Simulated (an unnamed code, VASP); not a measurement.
# CuF2 (CuF2 monolayer): VASP beside the unnamed code, part 2 of 3

One calculation is typed for both programs; each brings its own data sets. How far apart do they land? The cell is taken from a series of runs on this material, whose earlier steps may have relaxed, scaled, displaced or heated it; both programs get it as it stands.

VASP 6.6.1 and the unnamed code.

So far: Starting point; the unnamed code: single point, LDA, DFT+U, pair 1.

## Step 3: VASP: single point, LDA, DFT+U, pair 1

Level of this step: LDA, DFT+U (Cu d 3 eV), spin-polarised from a ferromagnetic start; plane waves and PAW (Cu, F) (VASP).

The same cell, functional (in two slightly different forms), mesh and smearing now go to VASP, with its own data sets.

Lines of VASP's logs that name or quote its potential files are left out.

INCAR reads:

```
SYSTEM = CuF2
PREC = Accurate
ENCUT = 520
EDIFF = 1E-06
NELM = 200
ISMEAR = -1
SIGMA = 0.05
LREAL = .FALSE.
ALGO = Normal
GGA = PW92
NBANDS = 35
ISPIN = 2
MAGMOM = 0.51 0.51 0.06 0.06 0.06 0.06
LDAU = .TRUE.
LDAUTYPE = 2
LDAUL = 2 -1
LDAUU = 3 0
LDAUJ = 0 0
LDAUPRINT = 1
LASPH = .TRUE.
LMAXMIX = 4
LORBIT = 11
LWAVE = .FALSE.
LCHARG = .FALSE.
ISIF = 2
GGA_COMPAT = .FALSE.
KPAR = 2
```

POSCAR reads:

```
CuF2
1.0
    3.7327980000      0.0000000000      0.0000000000
    0.0000000000      7.4655960000      0.0000000000
    0.0000000000      0.0000000000     15.0000000000
Cu F
2 4
Direct
    0.0000000000      0.0000000000      0.5000000000
    0.0000000000      0.5000000000      0.5000000000
    0.5000000000      0.0000000000      0.5000000000
    0.5000000000      0.5000000000      0.5000000000
    0.0000000000      0.2500000000      0.5000000000
    0.0000000000      0.7500000000      0.5000000000
```

KPOINTS reads:

```
Automatic mesh
0
Gamma
9 5 1
0 0 0
```

Potentials, in the order of the species: Cu and F (LDA family, release 64).

The run is started by

```bash
$ mpirun -np 2 vasp_std
```

Numbers of over 12 decimals in the logs are rounded to 6 here.

Output:

```text
[banner, memory and clock lines left out]
running    2 mpi-ranks, on    1 nodes
 distrk:  each k-point on    1 cores,    2 groups
 distr:  one band on    1 cores,    1 groups

 POSCAR found type information on POSCAR CuF
 POSCAR found :  2 types and       6 ions
|                                                                             |
|               ----> ADVICE to this user running VASP <----                  |
|                                                                             |
|     You enforced a specific xc type in the INCAR file but a different       |
|     [... a line on the potential file left out ...]
|     I HOPE YOU KNOW WHAT YOU ARE DOING!                                     |
|                                                                             |

 LDA part: xc-table for (Slater(with rela. corr.)+PW92), standard interpolation
 POSCAR, INCAR and KPOINTS ok, starting setup
 FFT: planning ... GRIDC
 FFT: planning ... GRID_SOFT
 FFT: planning ... GRID
 WAVECAR not read
 entering main loop
       N       E                     dE             d eps       ncg     rms          rms(c)
DAV:   1     0.551045044601E+03    0.55105E+03   -0.18523E+04  2100   0.115E+03
DAV:   2     0.841917234864E+02   -0.46685E+03   -0.41216E+03  2582   0.304E+02
DAV:   3    -0.242294160144E+02   -0.10842E+03   -0.10516E+03  2877   0.171E+02
DAV:   4    -0.296024290891E+02   -0.53730E+01   -0.53541E+01  2686   0.492E+01
DAV:   5    -0.297145531678E+02   -0.11212E+00   -0.11204E+00  2712   0.673E+00    0.147E+01
DAV:   6    -0.251353172815E+02    0.45792E+01   -0.33405E+01  3086   0.979E+01    0.675E+00
DAV:   7    -0.245911948393E+02    0.54412E+00   -0.44227E+00  2998   0.598E+01    0.321E+00
DAV:   8    -0.245971489763E+02   -0.59541E-02   -0.83683E-01  3140   0.883E+00    0.196E+00
DAV:   9    -0.245086327864E+02    0.88516E-01   -0.15480E-01  3342   0.136E+01    0.737E-01
DAV:  10    -0.245117629028E+02   -0.31301E-02   -0.81242E-02  3115   0.398E+00    0.509E-01
DAV:  11    -0.245280064685E+02   -0.16244E-01   -0.13505E-02  2983   0.287E+00    0.226E-01
DAV:  12    -0.245368524918E+02   -0.88460E-02   -0.50485E-03  2768   0.899E-01    0.155E-01
DAV:  13    -0.245401517025E+02   -0.32992E-02   -0.83666E-04  3215   0.993E-01    0.591E-02
DAV:  14    -0.245415609373E+02   -0.14092E-02   -0.75888E-04  2896   0.225E-01    0.550E-02
[...]
DAV:  18    -0.245429969576E+02   -0.25448E-03   -0.27981E-05  2994   0.155E-01    0.965E-03
DAV:  19    -0.245431290382E+02   -0.13208E-03   -0.12593E-05  2902   0.597E-02    0.373E-03
DAV:  20    -0.245432811129E+02   -0.15207E-03   -0.65201E-06  2314   0.201E-02    0.251E-03
DAV:  21    -0.245433750306E+02   -0.93918E-04   -0.37119E-06  2035   0.152E-02    0.206E-03
DAV:  22    -0.245434106513E+02   -0.35621E-04   -0.90998E-07  1690   0.483E-03    0.119E-03
DAV:  23    -0.245434274090E+02   -0.16758E-04   -0.44907E-07  1447   0.786E-03    0.635E-04
DAV:  24    -0.245434332132E+02   -0.58042E-05   -0.38518E-07  1463   0.401E-03    0.492E-04
DAV:  25    -0.245434339275E+02   -0.71428E-06   -0.94253E-08  1581   0.300E-03
   1 F= -.24543434E+02 E0= -.24539134E+02  d E =-.860028E-02  mag=     1.6321
```

Parts of OUTCAR (step 3):

```text
ion  position               nearest neighbor table
   1  0.000  0.000  0.500-   3 1.87   5 1.87   6 1.87   3 1.87
   2  0.000  0.500  0.500-   4 1.87   5 1.87   6 1.87   4 1.87
   3  0.500  0.000  0.500-   1 1.87   1 1.87
   4  0.500  0.500  0.500-   2 1.87   2 1.87
   5  0.000  0.250  0.500-   1 1.87   2 1.87
   6  0.000  0.750  0.500-   1 1.87   2 1.87

  LATTYP: Found a simple orthorhombic cell.
 ALAT       =     3.7327980000
 B/A-ratio  =     2.0000000000
 C/A-ratio  =     4.0184333575

 Subroutine GETGRP returns: Found  8 space group operations
 (whereof  8 operations were pure point group operations)

The static configuration has the point symmetry D_2h.

 Found     15 irreducible k-points:

   k-points           NKPTS =     15   k-points in BZ     NKDIM =     15   number of bands    NBANDS=     35

   dimension x,y,z NGX =    28 NGY =   56 NGZ =  112
   dimension x,y,z NGXF=    56 NGYF=  112 NGZF=  224

   ENCUT  =  520.0 eV  38.22 Ry    6.18 a.u.   6.94 13.88 27.89*2*pi/ulx,y,z

   NELECT =      50.0000    total number of electrons

 k-points in reciprocal lattice and weights: Automatic mesh
   0.00000000  0.00000000  0.00000000       0.022
   0.11111111  0.00000000  0.00000000       0.044
   0.22222222  0.00000000  0.00000000       0.044
   0.33333333  0.00000000  0.00000000       0.044
   0.44444444  0.00000000  0.00000000       0.044
   0.00000000  0.20000000  0.00000000       0.044
   0.11111111  0.20000000  0.00000000       0.089
   0.22222222  0.20000000  0.00000000       0.089
   0.33333333  0.20000000  0.00000000       0.089
[...]
0.33333333  0.40000000  0.00000000       0.089
   0.44444444  0.40000000  0.00000000       0.089

atom =   1  type =  1  l = 2

 onsite density matrix

spin component  1

  0.9845 -0.0000 -0.0000  0.0000  0.0000
 -0.0000  0.9764  0.0000  0.0000 -0.0000
 -0.0000  0.0000  0.9588  0.0000 -0.0002
  0.0000  0.0000  0.0000  0.9764  0.0000
  0.0000 -0.0000 -0.0002  0.0000  0.9881

spin component  2

  0.9838  0.0000 -0.0000 -0.0000  0.0000
  0.0000  0.9753 -0.0000  0.0000  0.0000
 -0.0000 -0.0000  0.9531  0.0000  0.0001
 -0.0000  0.0000  0.0000  0.9753 -0.0000
  0.0000  0.0000  0.0001 -0.0000  0.3615

 occupancies and eigenvectors

  o =  0.3615  v =  0.0000  0.0000  0.0000  0.0000  0.0000  0.0000 -0.0000  0.0002  0.0000 -1.0000      0.0000  0.0000  0.0000  0.0000  0.0000  0.0000  0.0000  0.0000  0.0000  0.0000
  o =  0.9531  v =  0.0000  0.0000  0.0000  0.0000  0.0000  0.0000 -0.0000 -1.0000  0.0000 -0.0002      0.0000  0.0000  0.0000  0.0000  0.0000  0.0000  0.0000  0.0000  0.0000  0.0000
  o =  0.9588  v =  0.0000  0.0000  1.0000 -0.0000  0.0060  0.0000  0.0000  0.0000  0.0000  0.0000      0.0000  0.0000  0.0000  0.0000  0.0000  0.0000  0.0000  0.0000  0.0000  0.0000
  o =  0.9753  v =  0.0000  0.0000  0.0000  0.0000  0.0000  0.0000 -0.0000  0.0000  1.0000  0.0000      0.0000  0.0000  0.0000  0.0000  0.0000  0.0000  0.0000  0.0000  0.0000  0.0000
  o =  0.9753  v =  0.0000  0.0000  0.0000  0.0000  0.0000  0.0000 -1.0000  0.0000 -0.0000 -0.0000      0.0000  0.0000  0.0000  0.0000  0.0000  0.0000  0.0000  0.0000  0.0000  0.0000
  o =  0.9764  v =  0.0000  0.0000  0.0000  1.0000  0.0000  0.0000  0.0000  0.0000  0.0000  0.0000      0.0000  0.0000  0.0000  0.0000  0.0000  0.0000  0.0000  0.0000  0.0000  0.0000
  o =  0.9764  v =  0.0000  1.0000 -0.0000 -0.0000  0.0000  0.0000  0.0000  0.0000  0.0000  0.0000      0.0000  0.0000  0.0000  0.0000  0.0000  0.0000  0.0000  0.0000  0.0000  0.0000
  o =  0.9838  v =  0.0000  0.0000  0.0000  0.0000  0.0000  1.0000  0.0000  0.0000  0.0000  0.0000      0.0000  0.0000  0.0000  0.0000  0.0000  0.0000  0.0000  0.0000  0.0000  0.0000
  o =  0.9845  v =  1.0000  0.0000  0.0000  0.0000  0.0000  0.0000  0.0000  0.0000  0.0000  0.0000      0.0000  0.0000  0.0000  0.0000  0.0000  0.0000  0.0000  0.0000  0.0000  0.0000
  o =  0.9881  v =  0.0000  0.0000  0.0060  0.0000 -1.0000  0.0000  0.0000  0.0000  0.0000  0.0000      0.0000  0.0000  0.0000  0.0000  0.0000  0.0000  0.0000  0.0000  0.0000  0.0000

atom =   2  type =  1  l = 2

 onsite density matrix

spin component  1

  0.9845  0.0000 -0.0000  0.0000  0.0000
  0.0000  0.9764  0.0000 -0.0000 -0.0000
 -0.0000  0.0000  0.9588 -0.0000 -0.0002
  0.0000 -0.0000 -0.0000  0.9764  0.0000
  0.0000 -0.0000 -0.0002  0.0000  0.9881

spin component  2

  0.9838 -0.0000 -0.0000 -0.0000 -0.0000
 -0.0000  0.9753 -0.0000 -0.0000  0.0000
 -0.0000 -0.0000  0.9531 -0.0000  0.0001
 -0.0000 -0.0000 -0.0000  0.9753 -0.0000
 -0.0000  0.0000  0.0001 -0.0000  0.3615

 occupancies and eigenvectors

  o =  0.3615  v =  0.0000  0.0000  0.0000  0.0000  0.0000  0.0000  0.0000  0.0002  0.0000 -1.0000      0.0000  0.0000  0.0000  0.0000  0.0000  0.0000  0.0000  0.0000  0.0000  0.0000
  o =  0.9531  v =  0.0000  0.0000  0.0000  0.0000  0.0000  0.0000  0.0000 -1.0000  0.0000 -0.0002      0.0000  0.0000  0.0000  0.0000  0.0000  0.0000  0.0000  0.0000  0.0000  0.0000
  o =  0.9588  v =  0.0000  0.0000  1.0000  0.0000  0.0060  0.0000  0.0000  0.0000  0.0000  0.0000      0.0000  0.0000  0.0000  0.0000  0.0000  0.0000  0.0000  0.0000  0.0000  0.0000
  o =  0.9753  v =  0.0000  0.0000  0.0000  0.0000  0.0000  0.0000 -0.0000 -0.0000 -1.0000  0.0000      0.0000  0.0000  0.0000  0.0000  0.0000  0.0000  0.0000  0.0000  0.0000  0.0000
  o =  0.9753  v =  0.0000  0.0000  0.0000  0.0000  0.0000  0.0000  1.0000  0.0000 -0.0000  0.0000      0.0000  0.0000  0.0000  0.0000  0.0000  0.0000  0.0000  0.0000  0.0000  0.0000
  o =  0.9764  v =  0.0000 -0.0000 -0.0000  1.0000 -0.0000  0.0000  0.0000  0.0000  0.0000  0.0000      0.0000  0.0000  0.0000  0.0000  0.0000  0.0000  0.0000  0.0000  0.0000  0.0000
  o =  0.9764  v =  0.0000 -1.0000 -0.0000 -0.0000  0.0000  0.0000  0.0000  0.0000  0.0000  0.0000      0.0000  0.0000  0.0000  0.0000  0.0000  0.0000  0.0000  0.0000  0.0000  0.0000
  o =  0.9838  v =  0.0000  0.0000  0.0000  0.0000  0.0000  1.0000  0.0000  0.0000  0.0000  0.0000      0.0000  0.0000  0.0000  0.0000  0.0000  0.0000  0.0000  0.0000  0.0000  0.0000
  o =  0.9845  v =  1.0000  0.0000  0.0000  0.0000  0.0000  0.0000  0.0000  0.0000  0.0000  0.0000      0.0000  0.0000  0.0000  0.0000  0.0000  0.0000  0.0000  0.0000  0.0000  0.0000
  o =  0.9881  v =  0.0000  0.0000 -0.0060 -0.0000  1.0000  0.0000  0.0000  0.0000  0.0000  0.0000      0.0000  0.0000  0.0000  0.0000  0.0000  0.0000  0.0000  0.0000  0.0000  0.0000

 average (electrostatic) potential at core
       1 -76.7408       2 -76.7408       3 -83.3127       4 -83.3127       5 -83.3130
       6 -83.3130

 E-fermi :  -5.5643

 spin component 1
 k-point     1 :       0.0000    0.0000    0.0000
  band No.  band energies     occupation
    ...
     22      -7.7327      1.00000
     23      -7.7326      1.00000
     24      -7.1596      1.00000
     25      -7.0384      1.00000
     26      -6.9742      1.00000
     27      -1.4678      0.00000
     28       0.5696      0.00000
     29       1.2326      0.00000
     30       1.3072      0.00000
     31       1.8997      0.00000
    ...

 k-point     2 :       0.1111    0.0000    0.0000
  band No.  band energies     occupation
    ...
     22      -7.7176      1.00000
     23      -7.6251      1.00000
     24      -7.0492      1.00000
     25      -6.9725      1.00000
     26      -6.8795      1.00000
     27      -1.2492      0.00000
     28       0.6665      0.00000
     29       1.3590      0.00000
     30       1.4448      0.00000
     31       1.9337      0.00000
    ...

 k-point     3 :       0.2222    0.0000    0.0000
  band No.  band energies     occupation
    ...
     22      -7.4861      1.00000
     23      -7.3969      1.00000
     24      -7.0722      1.00000
     25      -6.9681      1.00000
     26      -6.1842      1.00000
     27      -0.6475      0.00000
     28       0.9482      0.00000
     29       1.7417      0.00000
     30       1.8548      0.00000
     31       2.0177      0.00000
    ...

 k-point     4 :       0.3333    0.0000    0.0000
  band No.  band energies     occupation
    ...
     21      -7.2118      1.00000
     22      -7.1808      1.00000
     23      -7.1805      1.00000
     24      -7.0720      1.00000
     25      -6.9630      1.00000
     26      -5.5167      0.27846
     27       0.1992      0.00000
     28       1.3772      0.00000
     29       2.1078      0.00000
     30       2.3685      0.00000
    ...

 k-point     5 :       0.4444    0.0000    0.0000
  band No.  band energies     occupation
    ...
     21      -7.0549      1.00000
     22      -6.9989      1.00000
     23      -6.9982      1.00000
     24      -6.9884      1.00000
     25      -6.9597      1.00000
     26      -5.1415      0.00021
     27       1.0489      0.00000
     28       1.8145      0.00000
     29       2.1614      0.00000
     30       2.9455      0.00000
    ...

 k-point     6 :       0.0000    0.2000    0.0000
  band No.  band energies     occupation
    ...
     22      -7.7219      1.00000
     23      -7.6440      1.00000
     24      -7.2265      1.00000
     25      -7.0914      1.00000
     26      -7.0516      1.00000
     27      -1.2900      0.00000
     28       0.6482      0.00000
     29       0.7382      0.00000
     30       1.4187      0.00000
     31       1.6589      0.00000
    ...

  Total       -4.5774974     -4.5693029     -0.1776058      0.0000000      0.0000000      0.0000000
  in kB      -17.5448014    -17.5133933     -0.6807342      0.0000000      0.0000000      0.0000000
  external PRESSURE =     -11.9129763 kB  Pullay stress =       0.0000000 kB

  energy-cutoff  :      520.00
  volume of cell :      418.01
      direct lattice vectors                 reciprocal lattice vectors
     3.732798000  0.000000000  0.000000000     0.267895557  0.000000000  0.000000000
     0.000000000  7.465596000  0.000000000     0.000000000  0.133947779  0.000000000
     0.000000000  0.000000000 15.000000000     0.000000000  0.000000000  0.066666667

 POSITION                                       TOTAL-FORCE (eV/Angst)
 -----------------------------------------------------------------------------------
      0.00000      0.00000      7.50000         0.000000     -0.000000     -0.000000
      0.00000      3.73280      7.50000         0.000000     -0.000000     -0.000000
      1.86640      0.00000      7.50000         0.000000     -0.000000      0.000000
      1.86640      3.73280      7.50000         0.000000     -0.000000      0.000000
      0.00000      1.86640      7.50000         0.000000      0.000000      0.000000
      0.00000      5.59920      7.50000         0.000000      0.000000      0.000000
 -----------------------------------------------------------------------------------
    total drift:                               -0.000000      0.000000      0.000000

  FREE ENERGIE OF THE ION-ELECTRON SYSTEM (eV)
  ---------------------------------------------------
  free  energy   TOTEN  =       -24.5434339275 eV

  energy  without entropy=      -24.5348336467  energy(sigma->0) =      -24.53913379

 total charge
# of ion       s       p       d       tot
------------------------------------------
    1        0.322   0.361   9.113   9.796
    2        0.322   0.361   9.113   9.796
    3        1.722   4.336   0.000   6.058
    4        1.722   4.336   0.000   6.058
    5        1.722   4.336   0.000   6.058
    6        1.722   4.336   0.000   6.058
--------------------------------------------------
tot          7.531  18.065  18.226  43.822

 magnetization (x)
# of ion       s       p       d       tot
------------------------------------------
    1        0.013   0.010   0.635   0.659
    2        0.013   0.010   0.635   0.659
    3        0.006   0.069   0.000   0.075
    4        0.006   0.069   0.000   0.075
    5        0.006   0.069   0.000   0.075
    6        0.006   0.069   0.000   0.075
--------------------------------------------------
tot          0.050   0.297   1.271   1.618

[... 6 further parts left out ...]
```

The magnetic state follows from one typed start and may not be the lowest.

## Step 4: Differences

Known differences besides the potentials themselves: VASP starts from the moments at which the unnamed code ended; U acts on the PAW sphere in VASP and on atomic orbitals in the unnamed code, so only states and trends compare; the data sets hold 66 valence electrons in the unnamed code (on its default PAW (the set named soft_2) files) and 50 in VASP; the cutoff is 420 eV in the unnamed code and 520 eV in VASP; VASP's log shows a relativistic correction to its local exchange, the unnamed code's none; site moments are counted in spheres of each program's own size. Total energies have different zeros and are not compared.

Compared:

| quantity | unnamed code | VASP | difference |
| --- | --- | --- | --- |
| total moment (μB) | 1.32 | 1.63 | -0.31 |
| moment on Cu1 (μB) | 0.51 | 0.66 | -0.15 |
| moment on Cu2 (μB) | 0.51 | 0.66 | -0.15 |
| moment on F3 (μB) | 0.06 | 0.07 | -0.01 |
| moment on F4 (μB) | 0.06 | 0.07 | -0.01 |
| moment on F5 (μB) | 0.06 | 0.07 | -0.01 |
| moment on F6 (μB) | 0.06 | 0.07 | -0.01 |

Where the cell holds vacuum, a pressure given here is an average over it and none of the material. The two runs ended with unlike total or site moments, perhaps in different magnetic states; the other differences may follow from that, so they don't measure the programs' precision.

## Step 5: unnamed code: single point, LDA, DFT+U, pair 2

With cell and atoms fixed, the geometry can't cause a difference; cores, projectors, grids and the points listed under the comparison can.

The cell is taken from a series of runs on this material, whose earlier steps may have relaxed, scaled, displaced or heated it; both programs get it as it stands.

input.yaml reads:

```yaml
crystal:
  lattice:
    - [3.732798, 0.0, 0.0]
    - [0.0, 7.465596, 0.0]
    - [0.0, 0.0, 15.0]
  atoms:
    - { symbol: Cu, position: [0.0, 0.0, 0.5], spin: 1.0 }
    - { symbol: Cu, position: [0.0, 0.5, 0.5], spin: -1.0 }
    - { symbol: F, position: [0.5, 0.0, 0.5] }
    - { symbol: F, position: [0.5, 0.5, 0.5] }
    - { symbol: F, position: [0.0, 0.25, 0.5] }
    - { symbol: F, position: [0.0, 0.75, 0.5] }
magnetization:
  spin_polarized: true
kpoints:
  mp_grid: { grid: [9, 5, 1] }
hamiltonian:
  xc: lda
  hubbard:
    sites:
      - { species: Cu, l: d, u_eff: 3.0 }
      - { site: 0, l: d, u_eff: 3.0, starting_ns: [{ spin: up, occupation_matrix: cu1_major }, { spin: down, occupation_matrix: cu1_minor }] }
      - { site: 1, l: d, u_eff: 3.0, starting_ns: [{ spin: up, occupation_matrix: cu1_minor }, { spin: down, occupation_matrix: cu1_major }] }
    projectors: ortho-atomic
    occupation_matrices:
      cu1_major:
        matrix:
          - [0.98, 0.0, 0.0, 0.0, 0.0]
          - [0.0, 0.996, 0.0, 0.0, 0.0]
          - [0.0, 0.0, 0.996, 0.0, 0.0]
          - [0.0, 0.0, 0.0, 0.923, 0.0]
          - [0.0, 0.0, 0.0, 0.0, 0.995]
      cu1_minor:
        matrix:
          - [0.977, 0.0, 0.0, 0.0, 0.0]
          - [0.0, 0.997, 0.0, 0.0, 0.0]
          - [0.0, 0.0, 0.997, 0.0, 0.0]
          - [0.0, 0.0, 0.0, 0.427, 0.0]
          - [0.0, 0.0, 0.0, 0.0, 0.995]
scf:
  occupations: { method: fermi_dirac, width: 0.05 }
output:
  eigenvalues: true
```

The run is started by

```bash
$ dft run input.yaml --threads 4 --pin off --max-ram 8192MiB --backend cpu --events-out ev --progress --plain --runs-dir out
```

Output:

```text
[...]
Crystal: 6 atoms, lattice volume = 418.013 Å³
Basis set: ecut = 420 eV, 8143 PW (Γ)
Bands: 41, of which v1, the nominal top of the filled ones, is band 33 counted from 1 (32 counted from 0)
Symmetry: 8 space group operations
[...]
k-points: 15 of 45
[...]
Starting moments: Σ|m| = 2 μB on 2 of 6 sites
[...]
k-point 1 ↑: bands = [... 29 lower, -6.9416, -6.9028, -6.3045, -6.2630, -4.7285, -0.5853, 1.3534, 1.5041, ... 4 higher]
  k-point 2 ↑: bands = [... 29 lower, -6.8348, -6.7027, -6.4757, -6.4538, -4.7272, -0.0740, 0.6733, 1.5785, ... 4 higher]
  k-point 14 ↓: bands = [... 29 lower, -6.3287, -6.1781, -6.0230, -5.4006, -3.2442, 2.2286, 2.5995, 2.6982, ... 4 higher]
Occupation matrices written to <dir>
[key lines of the parts left out:]
SCF converged after 17 iterations
Magnetization: 0.0000 μB (33.0000 up, 33.0000 down)
Free energy (F): -16281.543041 eV
Fermi energy:    -5.069950 eV
```

Elapsed: 9.3 s, on 4 threads of Arm Neoverse V2, shared host; peak memory 0.95 GiB.

(Part 2 of 3 ends here.)

[Lines on the potential files, build, host, timing and source positions are cut from VASP's logs without a mark.]

[Logs are printed without paths, hosts, clocks, repeated set-up lines and the standing remarks that a program may print on its own settings, such as how far it seeks lower states.]

[Hosts, paths, dates, database ids (printed as entryN), source tags and the programs' standing remarks are cut or masked in the printed files.]

[VASP runs that did not converge can be left out without a line of their own.]
